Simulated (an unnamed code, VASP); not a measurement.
**Al30In10Ga10As20O39 (amorphous Al2O3 against InGaAs(110), -6 O): VASP beside the unnamed code**

Wanted: the spread between two codes on one cell, functional and k mesh. Of the first pair: The structure shown is the start of the unnamed-code relaxation below; VASP solves that cell, so the two are compared at the walk's first step.

Main program and level: unnamed code; plane waves, with VASP 6.6.1 beside it; PBE.

## Step 1: Starting point

The cell holds 109 atoms: 10 In, 20 As, 10 Ga, 30 Al and 39 O. Cell: a = 11.900 Å, b = 8.415 Å, c = 19.374 Å, α = 90.0°, β = 90.0°, γ = 90.0°. It derives from InGaAs2 (5 planes of zincblende GaAs(110)). A slab of 5 planes of zincblende GaAs(110) (starting lattice constant a = 5.95 A), 11.90 x 8.41 A in plane, 50 % of Ga replaced at random by In. 69 atoms (30 Al, 39 O) packed at random between the slab and its periodic image at 3.05 g/cm^3 (a layer of 7.8 A) and pushed apart as soft spheres. Langevin MD at fixed cell with the MACE-MP-0b2 small potential (Batatia et al., arXiv:2401.00096), steps of 1.5 fs: 0.63 ps at 3000 K with the crystal held, 3000 to 550 K in 1.8 ps with the crystal held, 550 to 300 K in 0.9 ps with its inner planes held; soft walls kept the melt out of the crystal while it was held. Then all atoms and the cell's height relaxed. The structure's axis is c.

## Step 2: unnamed code: relaxation, PBE

The unnamed code runs on its default PAW (the set named soft_2) files.

The two programs are compared at the cell with which this relaxation starts, whose forces are those of its first step.

The input, input.yaml:

```yaml
crystal:
  lattice:
    - [11.9, 0.0, 0.0]
    - [0.0, 8.41457, 0.0]
    - [0.0, 0.0, 19.37371]
  atoms:
    - { symbol: In, position: [0.98131, 0.02068, 0.37905] }
    - { symbol: As, position: [0.08758, 0.91058, 0.04915] }
    - { symbol: Ga, position: [0.20645, 0.68879, 0.07885] }
    - { symbol: As, position: [0.37061, 0.74042, 0.15766] }
    - { symbol: In, position: [0.30669, 0.07981, 0.02842] }
    - { symbol: As, position: [0.37926, 0.24459, 0.15778] }
    - { symbol: In, position: [0.98184, 0.99333, 0.16464] }
    - { symbol: As, position: [0.11736, 0.00629, 0.27233] }
    - { symbol: Ga, position: [0.97984, 0.49403, 0.16568] }
    - { symbol: As, position: [0.10881, 0.50648, 0.2688] }
    - { symbol: In, position: [0.24631, 0.25903, 0.26606] }
    - { symbol: As, position: [0.36772, 0.25935, 0.3809] }
    - { symbol: In, position: [0.24691, 0.75311, 0.27195] }
    - { symbol: As, position: [0.36608, 0.77658, 0.38669] }
    - { symbol: Ga, position: [0.99025, 0.52278, 0.37387] }
    - { symbol: As, position: [0.09055, 0.45191, 0.05846] }
    - { symbol: As, position: [0.06975, 0.02918, 0.50234] }
    - { symbol: In, position: [0.2136, 0.78136, 0.49445] }
    - { symbol: In, position: [0.20767, 0.28046, 0.47978] }
    - { symbol: As, position: [0.07761, 0.53315, 0.48795] }
    - { symbol: Ga, position: [0.49025, 0.01731, 0.38605] }
    - { symbol: As, position: [0.61819, 0.0014, 0.06685] }
    - { symbol: Ga, position: [0.71891, 0.74549, 0.07102] }
    - { symbol: As, position: [0.85232, 0.73361, 0.16791] }
    - { symbol: Ga, position: [0.72724, 0.25311, 0.0783] }
    - { symbol: As, position: [0.85605, 0.25314, 0.17617] }
    - { symbol: Ga, position: [0.4948, 0.99507, 0.16806] }
    - { symbol: As, position: [0.61196, 0.00367, 0.27915] }
    - { symbol: Ga, position: [0.49154, 0.49419, 0.16375] }
    - { symbol: As, position: [0.61094, 0.50629, 0.27225] }
[... 73 atom lines left out ...]
    - { symbol: O, position: [0.75601, 0.29052, 0.91694] }
    - { symbol: O, position: [0.52346, 0.96076, 0.88821] }
    - { symbol: O, position: [0.11614, 0.61368, 0.9039] }
    - { symbol: O, position: [0.93977, 0.63669, 0.66706] }
    - { symbol: O, position: [0.93925, 0.12897, 0.96573] }
    - { symbol: O, position: [0.5143, 0.27038, 0.90734] }
kpoints:
  mp_grid: { grid: [1, 1, 1] }
hamiltonian:
  xc: pbe
scf:
  occupations: { method: fermi_dirac, width: 0.025 }
output:
  forces: true
relax:
  f_tol: 0.08
  max_steps: 90
  cell: { fix: [a, b, alpha, beta, gamma] }
```

Started as:

```
dft run input.yaml --threads 4 --pin off --max-ram 15872MiB --backend cpu --events-out ev --progress --plain --runs-dir out
```

Numbers of over 12 decimals in the logs are rounded to 6 here.

Output:

```text
Engine: dft, aarch64-unknown-linux-gnu
Pseudopotentials: kind: paw
Pseudopotential: In, paw, valence charge 13, recommended cutoff 420 eV (normal), In.paw
Pseudopotential: As, paw, valence charge 15, recommended cutoff 420 eV (normal), As.paw
Pseudopotential: Ga, paw, valence charge 13, recommended cutoff 420 eV (normal), Ga.paw
Pseudopotential: Al, paw, valence charge 3, recommended cutoff 420 eV (normal), Al.paw
Pseudopotential: O, paw, valence charge 6, recommended cutoff 420 eV (normal), O.paw
Functional definition: PBE
  parameter kappa = 0.804
  parameter beta = 0.066725
  exchange = pbe_x(kappa = kappa, mu = beta*pi^2/3)
  correlation = pbe_c(beta = beta)
Crystal: 109 atoms, lattice volume = 1939.955 Å³
Basis set: ecut = 420 eV, 37887 PW (Γ), exchange–correlation on 160×120×270 points (8 copies of the dense FFT grid, shifted against one another)
Bands: 551, of which v1, the nominal top of the filled ones, is band 442 counted from 1 (441 counted from 0)
Symmetry: 1 space group operations
Space group: P1 (ITA 1), of the structure as read, at distance tolerance 1.2e-4 Å
k-points: 1
Non-local potential: In, projectors of the file, l = 0: 2, l = 1: 2, l = 2: 2, l = 3: 2
Non-local potential: As, projectors of the file, l = 0: 2, l = 1: 2, l = 2: 3, l = 3: 1
Non-local potential: Ga, projectors of the file, l = 0: 2, l = 1: 2, l = 2: 3, l = 3: 1
Non-local potential: Al, projectors of the file, l = 0: 2, l = 1: 2, l = 2: 1
Non-local potential: O, projectors of the file, l = 0: 2, l = 1: 2, l = 2: 1
PAW form: soft (Blöchl's): semilocal exchange-correlation on the pseudo side does not see the compensation charge
PAW one-centre angular grid: In, 590 points (default); XC on 64 Gauss nodes
PAW one-centre angular grid: As, 590 points (default); XC on 64 Gauss nodes
PAW one-centre angular grid: Ga, 590 points (default); XC on 64 Gauss nodes
PAW one-centre angular grid: Al, 110 points (default); XC on 64 Gauss nodes
PAW one-centre angular grid: O, 110 points (default); XC on 64 Gauss nodes
Initial density: superposition of atomic densities (neutral atoms: chi_scale 0, normalization atom), corrected by the library's trained network
Initial wavefunctions: pseudopotential atomic-orbital guess
Functional: x = pbe(κ = 0.804, μ = 0.219515), c = pbe(β = 0.066725)
SCF iter   1: F=—  HF=-229263.770884 eV  |F-HF|=—  |Δ(HF+E_count)|=         —  Δρ=4.88e-3  dr2=1.67e0  ethr=1.77e-3  ⟨swp⟩=6.0  Hψ=2270  notcnv=0  defer=24
preconditioner: auto → LDOS  [metal: Δε(μ)=0.033 eV  Ē_g=13.649 eV  σ=0.025 eV  W_gap=0.32  n_scr=464 (ndim 8)  ℏωp=22.0 eV  f_vac=0.067  D(μ)=35.93/eV (n_scr^D=196)  β→1.0]
SCF iter   2: F=—  HF=-229263.601231 eV  |F-HF|=—  |Δ(HF+E_count)|=   1.70e-1  Δρ=3.01e-3  dr2=3.58e-1  ethr=1.89e-4  ⟨swp⟩=2.0  Hψ=850  notcnv=0  defer=101
SCF iter   3: F=—  HF=-229263.569769 eV  |F-HF|=—  |Δ(HF+E_count)|=   3.15e-2  Δρ=2.33e-3  dr2=1.80e-1  ethr=4.05e-5  ⟨swp⟩=2.0  Hψ=900  notcnv=0  defer=101
SCF iter   4: F=—  HF=-229263.542032 eV  |F-HF|=—  |Δ(HF+E_count)|=   2.77e-2  Δρ=1.05e-3  dr2=5.83e-2  ethr=2.03e-5  ⟨swp⟩=2.0  Hψ=779  notcnv=0  defer=101
SCF iter   5: F=—  HF=-229263.535686 eV  |F-HF|=—  |Δ(HF+E_count)|=   6.35e-3  Δρ=6.99e-4  dr2=2.32e-2  ethr=6.59e-6  ⟨swp⟩=2.0  Hψ=768  notcnv=0  defer=101
SCF iter   6: F=—  HF=-229263.532695 eV  |F-HF|=—  |Δ(HF+E_count)|=   2.99e-3  Δρ=3.44e-4  dr2=5.82e-3  ethr=2.63e-6  ⟨swp⟩=2.0  Hψ=768  notcnv=0  defer=101
SCF iter   7: F=—  HF=-229263.532199 eV  |F-HF|=—  |Δ(HF+E_count)|=   4.96e-4  Δρ=2.15e-4  dr2=1.79e-3  ethr=6.58e-7  ⟨swp⟩=2.0  Hψ=760  notcnv=0  defer=101
SCF iter   8: F=—  HF=-229263.532072 eV  |F-HF|=—  |Δ(HF+E_count)|=   1.27e-4  Δρ=1.23e-4  dr2=5.78e-4  ethr=2.02e-7  ⟨swp⟩=2.0  Hψ=760  notcnv=0  defer=101
SCF iter   9: F=—  HF=-229263.532017 eV  |F-HF|=—  |Δ(HF+E_count)|=   5.43e-5  Δρ=7.12e-5  dr2=1.68e-4  ethr=6.54e-8  ⟨swp⟩=2.0  Hψ=764  notcnv=0  defer=101
SCF iter  10: F=—  HF=-229263.532006 eV  |F-HF|=—  |Δ(HF+E_count)|=   1.18e-5  Δρ=4.26e-5  dr2=5.54e-5  ethr=1.89e-8  ⟨swp⟩=2.0  Hψ=781  notcnv=0  defer=101
SCF iter  11: F=—  HF=-229263.531742 eV  |F-HF|=—  |Δ(HF+E_count)|=   2.63e-4  Δρ=2.37e-5  dr2=1.54e-5  ethr=6.27e-9  ⟨swp⟩=2.0  Hψ=894  notcnv=0  defer=101
SCF iter  12: F=—  HF=-229263.531741 eV  |F-HF|=—  |Δ(HF+E_count)|=   8.39e-7  Δρ=1.16e-5  dr2=4.02e-6  ethr=1.74e-9  ⟨swp⟩=2.0  Hψ=781  notcnv=0  defer=101
SCF iter  13: F=—  HF=-229263.531741 eV  |F-HF|=—  |Δ(HF+E_count)|=   1.77e-7  Δρ=6.73e-6  dr2=1.45e-6  ethr=4.55e-10  ⟨swp⟩=2.0  Hψ=764  notcnv=0  defer=101
SCF iter  14: F=—  HF=-229263.531741 eV  |F-HF|=—  |Δ(HF+E_count)|=   1.22e-8  Δρ=4.19e-6  dr2=5.94e-7  ethr=1.64e-10  ⟨swp⟩=2.0  Hψ=764  notcnv=0  defer=101
SCF iter  15: F=—  HF=-229263.531741 eV  |F-HF|=—  |Δ(HF+E_count)|=   1.58e-8  Δρ=2.75e-6  dr2=2.84e-7  ethr=6.72e-11  ⟨swp⟩=2.0  Hψ=763  notcnv=0  defer=101
[...]
- { symbol: Ga, position: [0.209437, 0.677811, 0.090284] }
    - { symbol: As, position: [0.399019, 0.797073, 0.146110] }
    - { symbol: In, position: [0.344490, 0.121243, 0.034487] }
    - { symbol: As, position: [0.374913, 0.289277, 0.154423] }
    - { symbol: In, position: [0.986844, 1.015689, 0.161097] }
    - { symbol: As, position: [0.122786, 0.011658, 0.274781] }
    - { symbol: Ga, position: [0.925598, 0.506059, 0.158029] }
    - { symbol: As, position: [0.090403, 0.531979, 0.243334] }
    - { symbol: In, position: [0.227945, 0.282008, 0.257595] }
    - { symbol: As, position: [0.352510, 0.283027, 0.378111] }
    - { symbol: In, position: [0.259513, 0.756553, 0.274526] }
    - { symbol: As, position: [0.352749, 0.776116, 0.407971] }
    - { symbol: Ga, position: [0.984329, 0.531387, 0.354384] }
    - { symbol: As, position: [-0.012891, 0.415040, 0.041040] }
    - { symbol: As, position: [0.070409, 0.048181, 0.507273] }
    - { symbol: In, position: [0.194375, 0.789173, 0.513219] }
    - { symbol: In, position: [0.200679, 0.308801, 0.484341] }
    - { symbol: As, position: [0.058643, 0.548221, 0.475785] }
    - { symbol: Ga, position: [0.456147, 0.029996, 0.387287] }
    - { symbol: As, position: [0.545240, -0.049989, 0.067683] }
    - { symbol: Ga, position: [0.710740, 0.691677, 0.047652] }
    - { symbol: As, position: [0.827760, 0.767667, 0.149453] }
    - { symbol: Ga, position: [0.686936, 0.187928, 0.090329] }
    - { symbol: As, position: [0.827081, 0.246404, 0.185685] }
    - { symbol: Ga, position: [0.493064, 1.064260, 0.188002] }
    - { symbol: As, position: [0.602414, 0.019356, 0.293175] }
    - { symbol: Ga, position: [0.486606, 0.537321, 0.172444] }
    - { symbol: As, position: [0.603619, 0.524496, 0.281049] }
    - { symbol: Ga, position: [0.713287, 0.273405, 0.292359] }
    - { symbol: As, position: [0.863818, 0.291440, 0.380142] }
    - { symbol: Ga, position: [0.717025, 0.771878, 0.262239] }
    - { symbol: As, position: [0.859986, 0.773654, 0.356219] }
    - { symbol: In, position: [0.498501, 0.525733, 0.406939] }
    - { symbol: As, position: [0.593010, 0.453060, 0.068081] }
    - { symbol: As, position: [0.585412, 0.032845, 0.497654] }
    - { symbol: In, position: [0.732391, 0.802978, 0.468049] }
    - { symbol: In, position: [0.858346, 0.411595, 0.509695] }
    - { symbol: As, position: [0.652875, 0.545400, 0.525719] }
    - { symbol: Al, position: [0.834808, 0.235197, 0.998427] }
    - { symbol: Al, position: [0.664215, 0.313223, 0.725485] }
    - { symbol: Al, position: [0.982056, 0.564321, 0.936350] }
    - { symbol: Al, position: [0.167401, 0.785526, 0.861018] }
    - { symbol: Al, position: [0.825308, 0.280017, 0.831612] }
    - { symbol: Al, position: [0.012949, 0.963772, 0.779383] }
    - { symbol: Al, position: [0.324223, 0.226246, 0.588665] }
    - { symbol: Al, position: [0.471780, 0.00698679, 0.737371] }
    - { symbol: Al, position: [0.872886, 0.815939, 0.680516] }
    - { symbol: Al, position: [0.878794, 0.955743, 0.897583] }
    - { symbol: Al, position: [0.253857, 0.062268, 0.737654] }
    - { symbol: Al, position: [0.505340, 0.536165, 0.632238] }
    - { symbol: Al, position: [0.542086, 0.186863, 0.616180] }
    - { symbol: Al, position: [0.075759, 0.099236, 0.947620] }
    - { symbol: Al, position: [0.225871, 0.442376, 0.904323] }
    - { symbol: Al, position: [0.677493, 0.748932, 0.920927] }
    - { symbol: Al, position: [0.945721, 0.078909, 0.605751] }
    - { symbol: Al, position: [0.489039, 0.474493, 0.954442] }
    - { symbol: Al, position: [0.454132, 0.812753, 0.866886] }
    - { symbol: Al, position: [0.367177, 0.341308, 0.743965] }
    - { symbol: Al, position: [0.084779, 0.640789, 0.704933] }
    - { symbol: Al, position: [0.407249, 0.153386, 0.896675] }
    - { symbol: Al, position: [0.437535, 0.914965, 0.569395] }
    - { symbol: Al, position: [0.637633, 0.700125, 0.752385] }
    - { symbol: Al, position: [0.118821, 0.311694, 0.801143] }
    - { symbol: Al, position: [0.924280, 0.420748, 0.684801] }
    - { symbol: Al, position: [0.639409, 0.139270, 0.889140] }
    - { symbol: Al, position: [0.323719, 0.705448, 0.673041] }
    - { symbol: Al, position: [0.691143, 0.974219, 0.630256] }
    - { symbol: Al, position: [0.856578, 0.641057, 0.830276] }
    - { symbol: O, position: [0.282726, 0.228056, 0.681104] }
    - { symbol: O, position: [0.531183, 0.667608, 0.914811] }
    - { symbol: O, position: [0.428584, 0.713481, 0.604324] }
    - { symbol: O, position: [0.829148, 0.937871, 0.597441] }
    - { symbol: O, position: [0.189959, 0.664643, 0.643694] }
    - { symbol: O, position: [0.682851, 0.200107, 0.802570] }
    - { symbol: O, position: [0.121736, 0.277984, 0.897260] }
    - { symbol: O, position: [0.257792, 0.402965, 0.810310] }
    - { symbol: O, position: [0.686169, 0.192724, 0.646781] }
    - { symbol: O, position: [0.069076, 0.941351, 0.880451] }
    - { symbol: O, position: [0.903116, 0.794213, 0.776100] }
    - { symbol: O, position: [0.457672, 0.351649, 0.593250] }
    - { symbol: O, position: [0.123244, 0.115909, 0.768554] }
    - { symbol: O, position: [0.310187, 0.812908, 0.867528] }
    - { symbol: O, position: [0.537716, 0.973982, 0.651034] }
    - { symbol: O, position: [0.053791, 0.436609, 0.736729] }
    - { symbol: O, position: [0.726008, 0.948923, 0.901024] }
    - { symbol: O, position: [0.921437, 0.285772, 0.615848] }
    - { symbol: O, position: [0.720532, 0.818686, 0.694630] }
    - { symbol: O, position: [0.916086, 0.458543, 0.860222] }
    - { symbol: O, position: [0.896112, 0.738643, 0.911862] }
    - { symbol: O, position: [0.342403, 0.471735, 0.953613] }
    - { symbol: O, position: [0.908702, 0.098687, 0.824145] }
    - { symbol: O, position: [0.708717, 0.653011, 0.832329] }
[...]
- { symbol: O, position: [0.393321, 0.532993, 0.706703] }
    - { symbol: O, position: [0.365359, 0.125660, 0.800264] }
    - { symbol: O, position: [0.759091, 0.265094, 0.918458] }
    - { symbol: O, position: [0.512650, 1.001461, 0.890763] }
    - { symbol: O, position: [0.124926, 0.604209, 0.902872] }
    - { symbol: O, position: [0.944449, 0.629584, 0.662388] }
    - { symbol: O, position: [0.927264, 0.079273, 0.966705] }
    - { symbol: O, position: [0.521787, 0.297149, 0.903582] }
```

Run time: 13 min. Hardware: 4 threads of Arm Neoverse V2, shared host; peak memory 3.1 GiB.

## Step 3: VASP: single point, PBE, start cell, pair 1

The same cell, functional, mesh and smearing now go to VASP, with its own data sets.

Lines of VASP's logs that name or quote its potential files are left out.

The input, INCAR:

```
SYSTEM = Al30In10Ga10As20O39
PREC = Accurate
ENCUT = 520
EDIFF = 1E-06
NELM = 120
ISMEAR = -1
SIGMA = 0.025
LREAL = Auto
ALGO = Normal
GGA = PE
NBANDS = 424
LORBIT = 11
LWAVE = .FALSE.
LCHARG = .FALSE.
ISIF = 2
LASPH = .TRUE.
GGA_COMPAT = .FALSE.
EFERMI = MIDGAP
NCORE = 2
```

The input, POSCAR:

```
Al30In10Ga10As20O39
1.0
   11.9000000000      0.0000000000      0.0000000000
    0.0000000000      8.4145700000      0.0000000000
    0.0000000000      0.0000000000     19.3737100000
In As Ga Al O
10 20 10 30 39
Direct
    0.9813109244      0.0206784185      0.3790497535
    0.3066890756      0.0798139418      0.0284199567
    0.9818403361      0.9933246738      0.1646406393
    0.2463109244      0.2590269021      0.2660615855
    0.2469075630      0.7531103788      0.2719510099
    0.2135966387      0.7813589999      0.4944484046
    0.2076722689      0.2804659062      0.4797790408
    0.4960588235      0.5189213471      0.3928416395
    0.7401176471      0.7803250790      0.4829379608
    0.7621932773      0.2969016836      0.4922598718
    0.0875798319      0.9105753473      0.0491490788
    0.3706134454      0.7404181081      0.1576621101
    0.3792605042      0.2445876616      0.1577808277
    0.1173613445      0.0062867146      0.2723278092
    0.1088067227      0.5064786436      0.2688024132
    0.3677226891      0.2593477742      0.3808976185
    0.3660840336      0.7765815722      0.3866889718
    0.0905462185      0.4519066334      0.0584606665
    0.0697478992      0.0291755847      0.5023405429
    0.0776134454      0.5331466730      0.4879499074
    0.6181932773      0.0014023295      0.0668483218
    0.8523193277      0.7336084910      0.1679079536
    0.8560504202      0.2531442486      0.1761717296
    0.6119579832      0.0036722019      0.2791514893
    0.6109411765      0.5062884972      0.2722503847
    0.8651428571      0.2854334803      0.3714879597
    0.8628319328      0.7572460625      0.3703524002
    0.6078403361      0.4941191291      0.0574025316
    0.6081932773      0.0371023118      0.4930599250
    0.6183193277      0.5303538981      0.5088390401
[... 73 atom lines left out ...]
    0.7560084034      0.2905198958      0.9169384697
    0.5234621849      0.9607621067      0.8882088149
    0.1161428571      0.6136855478      0.9039001823
    0.9397731092      0.6366932594      0.6670586067
    0.9392521008      0.1289667802      0.9657313958
    0.5143025210      0.2703762640      0.9073378305
```

The input, KPOINTS:

```
Automatic mesh
0
Gamma
1 1 1
0 0 0
```

The projector-augmented-wave data sets are In_d, As, Ga_d, Al and O (PBE family, release 64).

Started as:

```
mpirun -np 8 vasp_gam
```

Output:

```text
[banner, memory and clock lines left out]
running    8 mpi-ranks, on    1 nodes
[...]
LDA part: xc-table for (Slater+PW92), standard interpolation
 POSCAR, INCAR and KPOINTS ok, starting setup
[...]
entering main loop
       N       E                     dE             d eps       ncg     rms          rms(c)
DAV:   1     0.126602273222E+05    0.12660E+05   -0.27913E+05   848   0.205E+03
DAV:   2     0.303312774802E+04   -0.96271E+04   -0.91519E+04   856   0.600E+02
DAV:   3    -0.125893636747E+03   -0.31590E+04   -0.29367E+04  1064   0.279E+02
DAV:   4    -0.670192734289E+03   -0.54430E+03   -0.52367E+03  1232   0.120E+02
[...]
DAV:  20    -0.628936399796E+03    0.20531E-04   -0.60891E-05  1216   0.210E-02    0.202E-02
DAV:  21    -0.628936398618E+03    0.11777E-05   -0.69149E-05   968   0.153E-02    0.543E-03
DAV:  22    -0.628936398697E+03   -0.78828E-07   -0.62386E-06   808   0.609E-03
   1 F= -.62893640E+03 E0= -.62890768E+03  d E =-.574295E-01
```

Parts of OUTCAR (step 3):

```text
  FREE ENERGIE OF THE ION-ELECTRON SYSTEM (eV)
  ---------------------------------------------------
  free  energy   TOTEN  =      -628.9363986973 eV

  energy  without entropy=     -628.8789691585  energy(sigma->0) =     -628.90768393

[... 1 further part left out ...]
```

The run ends at a pressure of 0.52 GPa, with forces up to 2.0 eV/Å.

## Step 4: Differences

Known differences besides the potentials themselves: the data sets hold 884 valence electrons in the unnamed code (on its default PAW (the set named soft_2) files) and 684 in VASP; the cutoff is 420 eV in the unnamed code and 520 eV in VASP (PREC = Accurate, projectors in real space). Total energies have different zeros and are not compared.

Forces on 10 of the 109 atoms, those with the largest forces and the largest differences (eV/Å; atoms numbered as in POSCAR):

| atom | unnamed code x, y, z | VASP x, y, z |
| --- | --- | --- |
| In2 | -0.260, -0.166, 1.212 | -0.265, -0.159, 1.205 |
| In5 | -0.028, -0.076, -0.016 | -0.012, -0.057, 0.001 |
| As11 | 0.700, 0.665, -0.657 | 0.690, 0.681, -0.662 |
| Al47 | -1.416, 1.429, 0.199 | -1.429, 1.439, 0.192 |
| Al53 | 1.307, -0.223, 0.273 | 1.300, -0.233, 0.249 |
| Al62 | 1.139, 0.713, -0.910 | 1.136, 0.712, -0.909 |
| Al63 | 0.702, -1.150, -0.343 | 0.704, -1.153, -0.344 |
| Al68 | -0.533, -0.327, -0.225 | -0.508, -0.308, -0.219 |
| O75 | 0.348, 0.169, 0.039 | 0.342, 0.167, 0.010 |
| O105 | -0.923, 0.506, -0.059 | -0.918, 0.518, -0.062 |

The forces differ by 9.0 meV/Å r.m.s., which is 2.5 % of the r.m.s. force of 0.360 eV/Å (both taken over all components).

## Step 5: unnamed code: relaxation, PBE

This run makes the geometry at which the two programs are then compared. The cell compared in this pair holds 1918.49 Å³, against 1939.96 Å³ for the pair before.

The structure compared here is the end of the unnamed-code relaxation.

This is the run of step 2 again, met here at its other cell.

(Continued in part 2 of 2.)

[Lines on the potential files, build, host, timing and source positions are cut from VASP's logs without a mark.]

[Logs are printed without paths, hosts, clocks, repeated set-up lines and the standing remarks that a program may print on its own settings, such as how far it seeks lower states.]

[Hosts, paths, dates, database ids (printed as entryN), source tags and the programs' standing remarks are cut or masked in the printed files.]

[VASP runs that did not converge can be left out without a line of their own.]
